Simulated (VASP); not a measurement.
# CaHg (Pm-3m) in VASP: a series of runs

CaHg is run at these levels: PBEsol; tasks: elastic constants.

All numbers are computed with VASP 6.6.1; they aren't measurements. Logs are shortened: lines on timing, memory, paths and dates and some standing lists are left out, and cuts for length are marked.

## 1. The cell of the first run

The structure is cubic, space group Pm-3m (No. 221). The conventional cell has a = 3.720 Å, b = 3.720 Å, c = 3.720 Å, α = 90.00°, β = 90.00°, γ = 90.00°. Ca (site symmetry m-3m) has 8 Hg at 3.22 Å and 6 Ca at 3.72 Å within 4.2 Å. Within 4.2 Å of Hg (site symmetry m-3m) lie 8 Ca at 3.22 Å and 6 Hg at 3.72 Å.

## 2. Elastic constants, PBEsol

INCAR reads:

```
SYSTEM = CaHg
  PREC = Accurate
  ENCUT = 500
  EDIFF = 1E-8
  ISMEAR = -1
  SIGMA = 0.1
  LREAL = .False.
  LASPH = .True.
  NELM = 120
  ALGO = Normal
  ISIF = 3
  LWAVE = .False.
  LCHARG = .True.
  GGA = PS
  NBANDS = 18
  IBRION = 6
  NFREE = 2
  POTIM = 0.015
  NSW = 1
  GGA_COMPAT = .False.
```

KPOINTS reads:

```
Automatic mesh
0
Gamma
  12 12 12
  0 0 0
```

POSCAR reads:

```
CaHg
1.0
    3.7199558836      0.0000000000      0.0000000000
    0.0000000000      3.7199558836      0.0000000000
    0.0000000000      0.0000000000      3.7199558836
Ca Hg
1 1
Direct
    0.0000000000      0.0000000000      0.0000000000
    0.5000000000      0.5000000000      0.5000000000
```

Potentials or basis: VASP PAW PBE potentials, release 64 (Ca_sv, Hg).

The run is started by

```sh
$ cat potpaw_PBE.64/Ca_sv/POTCAR potpaw_PBE.64/Hg/POTCAR > POTCAR
$ mpirun -np 1 vasp_std > vasp.out
```

OUTCAR:

```text
SYSTEM = CaHg
   PREC = Accurate
   ENCUT = 500
   EDIFF = 1E-8
   ISMEAR = -1
   LREAL = .False.
   LASPH = .True.
   NELM = 120
   ISIF = 3
   GGA = PS
   IBRION = 6
   NFREE = 2
   POTIM = 0.015
   NSW = 1

 ion  position               nearest neighbor table
   1  0.000  0.000  0.000-   2 3.22   2 3.22   2 3.22   2 3.22   2 3.22   2 3.22   2 3.22   2 3.22

   2  0.500  0.500  0.500-   1 3.22   1 3.22   1 3.22   1 3.22   1 3.22   1 3.22   1 3.22   1 3.22

  LATTYP: Found a simple cubic cell.
 ALAT       =     3.7199558836

  Lattice vectors:

 A1 = (   3.7199558836,   0.0000000000,   0.0000000000)
 A2 = (   0.0000000000,   3.7199558836,   0.0000000000)
 A3 = (   0.0000000000,   0.0000000000,   3.7199558836)

Analysis of symmetry for initial positions (statically):
=====================================================================
 Subroutine PRICEL returns:
 Original cell was already a primitive cell.

 Routine SETGRP: Setting up the symmetry group for a
 simple cubic supercell.

 Subroutine GETGRP returns: Found 48 space group operations
 (whereof 48 operations were pure point group operations)
 out of a pool of 48 trial point group operations.

The static configuration has the point symmetry O_h .

Analysis of symmetry for dynamics (positions and initial velocities):
=====================================================================
 Subroutine PRICEL returns:
 Original cell was already a primitive cell.

 Routine SETGRP: Setting up the symmetry group for a
 simple cubic supercell.

 Subroutine GETGRP returns: Found 48 space group operations
 (whereof 48 operations were pure point group operations)
 out of a pool of 48 trial point group operations.

The dynamic configuration has the point symmetry O_h .

 Subroutine INISYM returns: Found 48 space group operations
 (whereof 48 operations are pure point group operations),
 and found     1 'primitive' translations

----------------------------------------------------------------------------------------

                                     Primitive cell

  volume of cell :      51.4770

  direct lattice vectors                    reciprocal lattice vectors
     3.719955884  0.000000000  0.000000000     0.268820392  0.000000000  0.000000000
     0.000000000  3.719955884  0.000000000     0.000000000  0.268820392  0.000000000
     0.000000000  0.000000000  3.719955884     0.000000000  0.000000000  0.268820392

  length of vectors
     3.719955884  3.719955884  3.719955884     0.268820392  0.268820392  0.268820392

  position of ions in fractional coordinates (direct lattice)
     0.000000000  0.000000000  0.000000000
     0.500000000  0.500000000  0.500000000

  ion indices of the primitive-cell ions
   primitive index   ion index
                 1           1
                 2           2

----------------------------------------------------------------------------------------

 KPOINTS: Automatic mesh

Automatic generation of k-mesh.
 Grid dimensions read from file:
 generate k-points for:   12   12   12

 Generating k-lattice:

  Cartesian coordinates                     Fractional coordinates (reciprocal lattice)
     0.022401699  0.000000000  0.000000000     0.083333333  0.000000000  0.000000000
     0.000000000  0.022401699  0.000000000     0.000000000  0.083333333  0.000000000
     0.000000000  0.000000000  0.022401699     0.000000000  0.000000000  0.083333333

  Length of vectors
     0.022401699  0.022401699  0.022401699

  Shift w.r.t. Gamma in fractional coordinates (k-lattice)
     0.000000000  0.000000000  0.000000000

 Subroutine IBZKPT returns following result:
 ===========================================

 Found     84 irreducible k-points:

 Following reciprocal coordinates:
            Coordinates               Weight
  0.000000  0.000000  0.000000      1.000000
  0.083333  0.000000  0.000000      6.000000
  0.166667  0.000000  0.000000      6.000000
  0.250000  0.000000  0.000000      6.000000
  0.333333  0.000000  0.000000      6.000000
  0.416667  0.000000  0.000000      6.000000
[... 16 lines left out ...]
  0.333333  0.333333  0.000000     12.000000
  0.416667  0.333333  0.000000     24.000000
 [... further k-points ...]
   k-points           NKPTS =     84   k-points in BZ     NKDIM =     84   number of bands    NBANDS=     18
   number of dos      NEDOS =    301   number of ions     NIONS =      2
   total plane-waves  NPLWV =  21952
   dimension x,y,z NGX =    28 NGY =   28 NGZ =   28
   dimension x,y,z NGXF=    56 NGYF=   56 NGZF=   56
[... 24 lines left out ...]
   NELECT =      22.0000    total number of electrons
   NUPDOWN=      -1.0000    fix difference up-down
   EMIN   =  10.00;   EMAX   =-10.00  energy-range for DOS
   EFERMI =   0.00;   METHOD = LEGACY
   ISMEAR =    -1;   SIGMA  =   0.10  broadening in eV -4-tet -1-fermi 0-gaus
   EFERMI_NEDOS =   21; number of points for ismear=-14 and -15
   IALGO  =     38    algorithm
   IMIX   =      4    mixing-type and parameters
     AMIX     =   0.40;   BMIX     =  1.00
     AMIX_MAG =   1.60;   BMIX_MAG =  1.00
  volume/ion in A,a.u.               =      25.74       173.69
  Fermi-wavevector in a.u.,A,eV,Ry     =   1.233137  2.330291 20.689379  1.520626
  Thomas-Fermi vector in A             =   2.367879
   LORBIT       =      0    0 simple, 1 ext, 2 COOP (PROOUT), +10 PAW based schemes
   GGA     = PS    functional components
   LHFCALC =     F    Hartree Fock is set to
   AEXX    =    0.0000 exact exchange contribution
   IVDW    =     0    specifies the selected vdW correction
   LEPSILON=     F    determine dielectric tensor
   LRPA    =     F    only Hartree local field effects (RPA)
 finite differences with symmetry
 non-spin polarized calculation
  energy-cutoff  :      500.00
  volume of cell :       51.48
 maximum number of plane-waves:      1357
 NGX is ok and might be reduce to    28
   NGX = 13   NGY = 13   NGZ = 13

--------------------------------------- Ionic step        1  -------------------------------------------

 number of electron      21.9999997 magnetization

 Free energy of the ion-electron system (eV)
  ---------------------------------------------------
  ext. energy  EPLUGINS =         0.00000000
  ---------------------------------------------------
  free energy    TOTEN  =        -3.95471022 eV

  energy without entropy =       -3.91619047  energy(sigma->0) =       -3.93545035

------------------------ aborting loop because EDIFF is reached ----------------------------------------

  FORCE on cell =-STRESS in cart. coord.  units (eV):
  Direction    XX          YY          ZZ          XY          YZ          ZX
  --------------------------------------------------------------------------------------
  -------------------------------------------------------------------------------------
  Total        0.0260691      0.0260691      0.0260691      0.0000000      0.0000000      0.0000000
  in kB        0.8113771      0.8113771      0.8113771      0.0000000      0.0000000      0.0000000
  external PRESSURE =       0.8113771 kB  Pullay stress =       0.0000000 kB
[... 89 lines left out ...]
  FREE ENERGIE OF THE ION-ELECTRON SYSTEM (eV)
  ---------------------------------------------------
  free  energy   TOTEN  =        -3.9520995235 eV

  energy  without entropy=       -3.9142447005  energy(sigma->0) =       -3.93317211

 E-fermi :   3.2112     XC(G=0):  -9.9949

 val. band max:        3.2046404833   @ k =   0.4167   0.3333   0.3333
 cond. band min:       3.2160230931   @ k =   0.3333   0.3333   0.3333
 fundamental gap:      0.0113826098
 Fermi energy:         3.2112292636

 k-point     1 :       0.0000    0.0000    0.0000
  band No.  band energies     occupation
      1     -37.8794      2.00000
      2     -18.9308      2.00000
      3     -18.9253      2.00000
      4     -18.9253      2.00000
      5      -4.2935      2.00000
      6      -4.2834      2.00000
[... 493 lines left out ...]
     17       8.7800      0.00000
     18      10.2937      0.00000

 [... further k-points ...]

[... ionic steps 4 to 14 ...]

--------------------------------------- Ionic step       15  -------------------------------------------

 number of electron      21.9999999 magnetization

------------------------ aborting loop because EDIFF is reached ----------------------------------------
[... 67 lines left out ...]
--------------------------------------- Ionic step       17  -------------------------------------------

 number of electron      21.9999998 magnetization

 Free energy of the ion-electron system (eV)
  ---------------------------------------------------
  ext. energy  EPLUGINS =         0.00000000
  ---------------------------------------------------
  free energy    TOTEN  =        -3.95446335 eV

  energy without entropy =       -3.91594274  energy(sigma->0) =       -3.93520304

 E-fermi :   3.3016     XC(G=0): -10.0633

 val. band max:        3.2939293430   @ k =   0.0833   0.0000   0.2500
 cond. band min:       3.3146840476   @ k =   0.3333   0.3333   0.3333
 fundamental gap:      0.0207547046
 Fermi energy:         3.3015757308

 k-point     1 :       0.0000    0.0000    0.0000
  band No.  band energies     occupation
      1     -37.7483      2.00000
      2     -18.7971      2.00000
      3     -18.7971      2.00000
      4     -18.7971      2.00000
      5      -4.2420      2.00000
      6      -4.2419      2.00000
[... 524 lines left out ...]
  FREE ENERGIE OF THE ION-ELECTRON SYSTEM (eV)
  ---------------------------------------------------
  free  energy   TOTEN  =        -3.9544633480 eV

  energy  without entropy=       -3.9159427359  energy(sigma->0) =       -3.93520304

 INTERNAL STRAIN TENSORS FROM STRAINED CELLS
 ============================================

 INTERNAL STRAIN TENSOR FOR ION    1 for displacements in x,y,z  (eV/Angst):
          X           Y           Z          XY          YZ          ZX
  --------------------------------------------------------------------------------
  x     0.00000     0.00000     0.00000     0.00000     0.00000     0.00000
  y     0.00000     0.00000     0.00000     0.00000     0.00000     0.00000
  z     0.00000     0.00000     0.00000     0.00000     0.00000     0.00000

 INTERNAL STRAIN TENSORS FROM DISPLACED ATOMS
 ============================================

 INTERNAL STRAIN TENSOR FOR ION    1 for displacements in x,y,z  (eV/Angst):
          X           Y           Z          XY          YZ          ZX
  --------------------------------------------------------------------------------
  x     0.00000     0.00000     0.00000     0.00000     0.00000     0.00000
  y     0.00000     0.00000     0.00000     0.00000     0.00000     0.00000
  z     0.00000     0.00000     0.00000     0.00000     0.00000     0.00000

 INTERNAL STRAIN TENSOR FOR ION    2 for displacements in x,y,z  (eV/Angst):
          X           Y           Z          XY          YZ          ZX
  --------------------------------------------------------------------------------
  x     0.00000     0.00000     0.00000     0.00000     0.00000     0.00000
  y     0.00000     0.00000     0.00000     0.00000     0.00000     0.00000
  z     0.00000     0.00000     0.00000     0.00000     0.00000     0.00000

 Eigenvectors and eigenvalues of the dynamical matrix
 ----------------------------------------------------

   1 f  =    4.001173 THz    25.140111 2PiTHz  133.464765 cm-1    16.547515 meV
             X         Y         Z           dx          dy          dz
      0.000000  0.000000  0.000000     0.000000    0.000000    0.912646
      1.859978  1.859978  1.859978     0.000000   -0.000000   -0.408751
[... 21 lines left out ...]
   6 f/i=    0.002948 THz     0.018523 2PiTHz    0.098337 cm-1     0.012192 meV
             X         Y         Z           dx          dy          dz
      0.000000  0.000000  0.000000     0.298201    0.144989   -0.239023
      1.859978  1.859978  1.859978     0.665812    0.323728   -0.533682

--------------------------------------------------------------------------------------------------------

 ELASTIC MODULI CONTR FROM IONIC RELAXATION (kBar)
 Direction    XX          YY          ZZ          XY          YZ          ZX
 --------------------------------------------------------------------------------
 XX           0.0000      0.0000      0.0000      0.0000      0.0000      0.0000
 YY           0.0000      0.0000      0.0000      0.0000      0.0000      0.0000
 ZZ           0.0000      0.0000      0.0000      0.0000      0.0000      0.0000
 XY           0.0000      0.0000      0.0000      0.0000      0.0000      0.0000
 YZ           0.0000      0.0000      0.0000      0.0000      0.0000      0.0000
 ZX           0.0000      0.0000      0.0000      0.0000      0.0000      0.0000
 --------------------------------------------------------------------------------

 TOTAL ELASTIC MODULI (kBar)
 Direction    XX          YY          ZZ          XY          YZ          ZX
 --------------------------------------------------------------------------------
 XX         590.4640    342.1373    342.1373      0.0000      0.0000     -0.0000
 YY         342.1373    590.4640    342.1373     -0.0000      0.0000      0.0000
 ZZ         342.1373    342.1373    590.4640     -0.0000      0.0000      0.0000
 XY           0.0000     -0.0000     -0.0000    318.8144      0.0000      0.0000
 YZ           0.0000      0.0000      0.0000      0.0000    318.8144      0.0000
 ZX          -0.0000      0.0000      0.0000      0.0000      0.0000    318.8144
 --------------------------------------------------------------------------------
```

It took 17 min on 1 thread of Intel Xeon 6975P-C (Granite Rapids), shared host; peak memory 0.81 GiB.

Results:

- Elastic constants C11, C12, C44: 59, 34, 32 GPa
- Voigt bulk modulus: 43 GPa
- Highest phonon frequency at Γ: 133 cm⁻¹

Phonon frequencies in cm⁻¹ (negative: imaginary):
| q point | frequencies |
| --- | --- |
| (0.000, 0.000, 0.000) | 0 0 0 133 133 133 |

Elastic tensor in Voigt notation (GPa, in the Cartesian axes of the cell as first typed):
```
59 34 34  0  0  0
34 59 34  0  0  0
34 34 59  0  0  0
 0  0  0 32  0  0
 0  0  0  0 32  0
 0  0  0  0  0 32
```

Clamped-ion elastic tensor (GPa):
```
59 34 34  0  0  0
34 59 34  0  0  0
34 34 59  0  0  0
 0  0  0 32  0  0
 0  0  0  0 32  0
 0  0  0  0  0 32
```

On the elastic constants: the cell is under a pressure of 0.08 GPa, the mean of the first three numbers on OUTCAR's first "in kB" line. By convention, VASP's IBRION = 6 tables give the curvature of the energy in logarithmic strain, while the moduli and stability follow from the slopes of stress against strain. In a stressed cell the two differ by the pressure in the nine constants of the upper-left block (C11, C12, …, C33). So 0.08 GPa was added to those nine, and the others, such as C44, are unchanged. The table in the OUTCAR excerpt is as VASP printed it.

Caveat: the PAW data sets were made with another functional, which shifts forces and pressure a little; spin-orbit coupling is left out, which moves the levels of the heavy elements.

## 3. Elastic constants, PBEsol

This run uses another cell than the first one, of 24.67 Å³/atom.

INCAR reads:

```
PREC     = Accurate       # precision mode
ENCUT    = 500            # plane-wave cutoff, eV
EDIFF    = 1E-8           # SCF threshold, eV
ISMEAR   = -1             # smearing method
SIGMA    = 0.1            # smearing width, eV
LREAL    = False          # projectors in reciprocal space
LASPH    = True           # aspherical terms in the spheres
NELM     = 120            # most SCF steps
ALGO     = Normal         # electronic algorithm
ISIF     = 3              # what is computed and relaxed
LWAVE    = False          # write WAVECAR
LCHARG   = False          # write CHGCAR
GGA      = PS             # functional
NBANDS   = 18             # bands
IBRION   = 6              # ionic algorithm
NFREE    = 2            
POTIM    = 0.015          # step
NSW      = 1              # ionic steps
GGA_COMPAT= False
```

KPOINTS reads:

```
Automatic mesh
0
Gamma
  12 12 12
```

POSCAR reads:

```
CaHg
1.0
    3.6675970808      0.0000000000      0.0000000000
    0.0000000000      3.6675970808      0.0000000000
    0.0000000000      0.0000000000      3.6675970808
Ca Hg
1 1
Direct
    0.0000000000      0.0000000000      0.0000000000
    0.5000000000      0.5000000000      0.5000000000
```

Potentials or basis: VASP PAW PBE potentials, release 64 (Ca_sv, Hg).

The run is started by

```sh
$ cat potpaw_PBE.64/Ca_sv/POTCAR potpaw_PBE.64/Hg/POTCAR > POTCAR
$ mpirun -np 1 vasp_std > vasp.out
```

Run time: 23 min. Hardware: 1 thread of Intel Xeon Platinum 8488C (Sapphire Rapids), shared host; peak memory 0.76 GiB.

Results (log left out):

| Quantity | Value |
| --- | --- |
| Elastic constants C11, C12, C44 | 70, 43, 37 GPa |
| Voigt bulk modulus | 52 GPa |
| Highest phonon frequency at Γ | 146 cm⁻¹ |

Phonon frequencies in cm⁻¹ (negative: imaginary):
| q point | frequencies |
| --- | --- |
| (0.000, 0.000, 0.000) | 0 0 0 146 146 146 |

Elastic tensor in Voigt notation (GPa, in the Cartesian axes of the cell as first typed):
```
70 43 43  0  0  0
43 70 43  0  0  0
43 43 70  0  0  0
 0  0  0 37  0  0
 0  0  0  0 37  0
 0  0  0  0  0 37
```

Clamped-ion elastic tensor (GPa):
```
70 43 43  0  0  0
43 70 43  0  0  0
43 43 70  0  0  0
 0  0  0 37  0  0
 0  0  0  0 37  0
 0  0  0  0  0 37
```

On the elastic constants: here the cell is under a pressure of 2.1 GPa, so 2.1 GPa was added to the nine constants of the upper-left block (C11, C12, …, C33). That makes C11 70 GPa in place of 68, and the Voigt bulk modulus 52 GPa in place of 50.

Caveat: the cell is under stress, which shifts elastic constants; the PAW data sets were made with another functional, which shifts forces and pressure a little; spin-orbit coupling is left out, which moves the levels of the heavy elements.
